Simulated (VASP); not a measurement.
# LuF3 (P-3m1) in VASP: vibrations by perturbation theory with PBEsol

Aim: the vibrations by perturbation theory of LuF3 with PBEsol.

All numbers are computed with VASP 6.6.1; they aren't measurements. Logs are shortened: lines on timing, memory, paths and dates and some standing lists are left out, and cuts for length are marked.

## Step 1: The cell of the first run

Symmetry: P-3m1, No. 164, trigonal system. The conventional cell has a = 3.862 Å, b = 3.862 Å, c = 4.260 Å, α = 90.00°, β = 90.00°, γ = 120.00°. F (site symmetry 3m) has 3 Lu at 2.28 Å and 6 F at 2.41 to 2.79 Å within 3.0 Å. Within 2.8 Å of F (site symmetry -3m) lie 2 Lu at 2.13 Å and 6 F at 2.79 Å. Within 2.8 Å of Lu (site symmetry -3m) lie 8 F at 2.13 to 2.28 Å.

## Step 2: Vibrations by perturbation theory, PBEsol

INCAR reads:

```
PREC = Accurate
ENCUT = 520
EDIFF = 1E-8
ISMEAR = 0
SIGMA = 0.05
LREAL = F
LASPH = T
NELM = 80
ALGO = Normal
ISIF = 2
LWAVE = F
LCHARG = T
GGA = PS
IBRION = 8
NSW = 1
```

KPOINTS reads:

```
Automatic mesh
0
Gamma
  8 8 6
```

POSCAR reads:

```
LuF3
1.0
    3.8620585202      0.0000000000      0.0000000000
   -1.9310292601      3.3446407894      0.0000000000
    0.0000000000      0.0000000000      4.2603205255
F Lu
3 1
Direct
    0.3333333333      0.6666666667      0.6079152429
    0.6666666667      0.3333333333      0.3920847571
    0.0000000000      0.0000000000      0.0000000000
    0.0000000000      0.0000000000      0.5000000000
```

Potentials or basis: VASP PAW PBE potentials, release 64 (F, Lu).

Launch:

```
cat potpaw_PBE.64/F/POTCAR potpaw_PBE.64/Lu/POTCAR > POTCAR
mpirun -np 1 vasp_std > vasp.out
```

OUTCAR:

```text
PREC = Accurate
   ENCUT = 520
   EDIFF = 1E-8
   ISMEAR = 0
   LREAL = F
   LASPH = T
   NELM = 80
   ISIF = 2
   GGA = PS
   IBRION = 8
   NSW = 1

 ion  position               nearest neighbor table
   1  0.333  0.667  0.608-   4 2.28   4 2.28   4 2.28
   2  0.667  0.333  0.392-   4 2.28   4 2.28   4 2.28
   3  0.000  0.000  0.000-   4 2.13   4 2.13
   4  0.000  0.000  0.500-   3 2.13   3 2.13   1 2.28   2 2.28   2 2.28   1 2.28   2 2.28   1 2.28

  LATTYP: Found a hexagonal cell.
 ALAT       =     3.8620585202
 C/A-ratio  =     1.1031216910

  Lattice vectors:

 A1 = (   3.8620585202,   0.0000000000,   0.0000000000)
 A2 = (  -1.9310292601,   3.3446407894,   0.0000000000)
 A3 = (   0.0000000000,   0.0000000000,   4.2603205255)

Analysis of symmetry for initial positions (statically):
=====================================================================
 Subroutine PRICEL returns:
 Original cell was already a primitive cell.

 Routine SETGRP: Setting up the symmetry group for a
 hexagonal supercell.

 Subroutine GETGRP returns: Found 12 space group operations
 (whereof 12 operations were pure point group operations)
 out of a pool of 24 trial point group operations.

The static configuration has the point symmetry D_3d.

Analysis of symmetry for dynamics (positions and initial velocities):
=====================================================================
 Subroutine PRICEL returns:
 Original cell was already a primitive cell.

 Routine SETGRP: Setting up the symmetry group for a
 hexagonal supercell.

 Subroutine GETGRP returns: Found 12 space group operations
 (whereof 12 operations were pure point group operations)
 out of a pool of 24 trial point group operations.

The dynamic configuration has the point symmetry D_3d.

 Subroutine INISYM returns: Found 12 space group operations
 (whereof 12 operations are pure point group operations),
 and found     1 'primitive' translations

----------------------------------------------------------------------------------------

                                     Primitive cell

  volume of cell :      55.0314

  direct lattice vectors                    reciprocal lattice vectors
     3.862058520  0.000000000  0.000000000     0.258929272  0.149492885  0.000000000
    -1.931029260  3.344640789  0.000000000     0.000000000  0.298985769  0.000000000
     0.000000000  0.000000000  4.260320526     0.000000000  0.000000000  0.234724123

  length of vectors
     3.862058520  3.862058520  4.260320526     0.298985769  0.298985769  0.234724123

  position of ions in fractional coordinates (direct lattice)
     0.333333333  0.666666667  0.607915243
     0.666666667  0.333333333  0.392084757
     0.000000000  0.000000000  0.000000000
     0.000000000  0.000000000  0.500000000

  ion indices of the primitive-cell ions
   primitive index   ion index
                 1           1
                 2           2
                 3           3
[... 119 lines left out ...]
  ---------------------------------------------------
  free energy    TOTEN  =       -26.78124805 eV

  energy without entropy =      -26.78124805  energy(sigma->0) =      -26.78124805

 E-fermi :  -1.3935     XC(G=0): -10.1878

 val. band max:       -1.7434711993   @ k =   0.3750   0.2500   0.0000
 cond. band min:       4.7802488712   @ k =   0.0000   0.0000   0.0000
 fundamental gap:      6.5237200705
 Fermi energy:        -1.3934727277

 k-point     1 :       0.0000    0.0000    0.0000
  band No.  band energies     occupation
      1     -54.2479      2.00000
      2     -25.1511      2.00000
      3     -24.9755      2.00000
      4     -24.9755      2.00000
      5     -23.1085      2.00000
      6     -22.1287      2.00000
[... 709 lines left out ...]
     26       7.4005      0.00000
     27       7.6359      0.00000

 [... further k-points ...]

------------------------ aborting loop because EDIFF is reached ----------------------------------------

  FORCE on cell =-STRESS in cart. coord.  units (eV):
  Direction    XX          YY          ZZ          XY          YZ          ZX
  --------------------------------------------------------------------------------------
  -------------------------------------------------------------------------------------
  Total        0.1942319      0.1942319      0.2816517      0.0000000      0.0000000      0.0000000
  in kB        5.6548426      5.6548426      8.1999706      0.0000000      0.0000000      0.0000000
  external PRESSURE =       6.5032186 kB  Pullay stress =       0.0000000 kB

 VOLUME and BASIS-vectors are now :
 -----------------------------------------------------------------------------
  energy-cutoff  :      520.00
  volume of cell :       55.03
      direct lattice vectors                 reciprocal lattice vectors
     3.862058520  0.000000000  0.000000000     0.258929272  0.149492885  0.000000000
    -1.931029260  3.344640789  0.000000000     0.000000000  0.298985769  0.000000000
     0.000000000  0.000000000  4.260320526     0.000000000  0.000000000  0.234724123

 POSITION                                       TOTAL-FORCE (eV/Angst)
 -----------------------------------------------------------------------------------
     -0.00000      2.22976      2.58991         0.000000     -0.000000      0.022008
      1.93103      1.11488      1.67041        -0.000000      0.000000     -0.022008
      0.00000      0.00000      0.00000        -0.000000      0.000000      0.000000
      0.00000      0.00000      2.13016        -0.000000      0.000000      0.000000
 -----------------------------------------------------------------------------------
    total drift:                               -0.000000      0.000000      0.000000

  FREE ENERGIE OF THE ION-ELECTRON SYSTEM (eV)
  ---------------------------------------------------
  free  energy   TOTEN  =       -26.7812480497 eV

  energy  without entropy=      -26.7812480497  energy(sigma->0) =      -26.78124805

[... ionic steps 2 to 12 ...]

--------------------------------------- Ionic step       13  -------------------------------------------

------------------------ aborting loop because EDIFF is reached ----------------------------------------

[... ionic steps 14 to 14 ...]

--------------------------------------- Ionic step       15  -------------------------------------------

 Free energy of the ion-electron system (eV)
  ---------------------------------------------------
  ---------------------------------------------------
  free energy    TOTEN  =        -0.37991449 eV

  energy without entropy =       -0.37991449

------------------------ aborting loop because EDIFF is reached ----------------------------------------

 INTERNAL STRAIN TENSOR  FOR ION    4  DIRECTION 3   (eV/Angst):
 -----------------------------------------------------------------------------
    -0.01550  0.00000  0.00000
     0.00000 -0.01550 -0.00000
     0.00000  0.00000 -0.28685

 INTERNAL STRAIN TENSOR FOR ION    4 for displacements in x,y,z  (eV/Angst):
          X           Y           Z          XY          YZ          ZX
  --------------------------------------------------------------------------------
  x     0.00000     0.00000     0.00000     0.00000     0.00000     0.00000
  y     0.00000     0.00000     0.00000     0.00000     0.00000     0.00000
  z     0.00000     0.00000     0.00000     0.00000     0.00000     0.00000

 SECOND DERIVATIVES (NOT SYMMETRIZED)
 ------------------------------------
               1X          1Y          1Z          2X          2Y          2Z          3X          3Y          3Z          4X          4Y          4Z
  1X    -8.664876    0.000000    0.000000    5.193457    0.000000    0.000000    0.731166    0.000000    0.000000    2.740253    0.000000    0.000000
  1Y     0.000000   -8.664876    0.000000    0.000000    5.193457    0.000000    0.000000    0.731166   -0.000000    0.000000    2.740253    0.000000
  1Z    -0.000000    0.000000   -3.137637    0.000000   -0.000000    0.061292    0.000000   -0.000000    1.386527   -0.000000    0.000000    1.689818
  2X     5.193457    0.000000    0.000000   -8.664876    0.000000    0.000000    0.731166    0.000000    0.000000    2.740253    0.000000    0.000000
  2Y     0.000000    5.193457    0.000000    0.000000   -8.664876    0.000000    0.000000    0.731166   -0.000000    0.000000    2.740253    0.000000
  2Z     0.000000   -0.000000    0.061292   -0.000000    0.000000   -3.137637    0.000000   -0.000000    1.386527   -0.000000    0.000000    1.689818
  3X     0.738466    0.000000    0.000000    0.738466    0.000000    0.000000   -1.290753    0.000000    0.000000   -0.186180    0.000000    0.000000
  3Y     0.000000    0.738466    0.000000    0.000000    0.738466    0.000000    0.000000   -1.290753    0.000000    0.000000   -0.186180    0.000000
  3Z     0.000000    0.000000    1.363021   -0.000000    0.000000    1.363021   -0.000000   -0.000000  -11.996373    0.000000    0.000000    9.270332
  4X     3.064164    0.000000    0.000000    3.064164    0.000000    0.000000   -0.090689    0.000000    0.000000   -6.037639    0.000000    0.000000
  4Y     0.000000    3.064164    0.000000    0.000000    3.064164    0.000000    0.000000   -0.090689    0.000000    0.000000   -6.037639    0.000000
  4Z     0.000000   -0.000000    1.726112    0.000000   -0.000000    1.726112    0.000000   -0.000000    9.347816    0.000000    0.000000  -12.800040

 Eigenvectors and eigenvalues of the dynamical matrix
 ----------------------------------------------------

   1 f  =   13.352183 THz    83.894241 2PiTHz  445.380888 cm-1    55.220167 meV
             X         Y         Z           dx          dy          dz
     -0.000000  2.229761  2.589914    -0.000018    0.707107   -0.000000
      1.931029  1.114880  1.670407     0.000018   -0.707107    0.000000
      0.000000  0.000000  0.000000    -0.000000    0.000000   -0.000000
      0.000000  0.000000  2.130160     0.000000   -0.000000    0.000000
[... 71 lines left out ...]
  12 f/i=    0.168991 THz     1.061800 2PiTHz    5.636923 cm-1     0.698889 meV
             X         Y         Z           dx          dy          dz
     -0.000000  2.229761  2.589914     0.005462    0.299881    0.000000
      1.931029  1.114880  1.670407     0.005462    0.299881    0.000000
      0.000000  0.000000  0.000000     0.005662    0.310851    0.000000
      0.000000  0.000000  2.130160     0.015489    0.850402    0.000000

--------------------------------------------------------------------------------------------------------

 ELASTIC MODULI CONTR FROM IONIC RELAXATION (kBar)
 Direction    XX          YY          ZZ          XY          YZ          ZX
 --------------------------------------------------------------------------------
 XX        -480.5087   -480.3171   -139.8189     -0.0000     -3.2466     -0.0000
 YY        -480.3171   -480.5087   -139.8189     -0.0000      3.2466     -0.0000
 ZZ        -139.8189   -139.8189    -40.6928     -0.0000      0.0000     -0.0000
 XY          -0.0000     -0.0000     -0.0000     -0.0958      0.0000     -3.2432
 YZ          -3.2466      3.2466      0.0000      0.0000   -110.0565      0.0000
 ZX          -0.0000     -0.0000     -0.0000     -3.2432      0.0000   -109.8268
 --------------------------------------------------------------------------------
```

Wall time 59 min (1 thread of Intel Xeon 8259CL, shared host); peak memory 0.67 GiB.

Results:

| Quantity | Value |
| --- | --- |
| Highest phonon frequency at Γ, LO-TO splitting left out | 445 cm⁻¹ |

Phonon frequencies in cm⁻¹ (negative: imaginary):
```
              q point                                   frequencies
(0.000, 0.000, 0.000)  -6 -6 -1 125 125 214 219 249 249 433 445 445
```

Caveat: the PAW data sets were made with another functional, which shifts forces and pressure a little; spin-orbit coupling is left out, which moves the levels of the heavy elements.
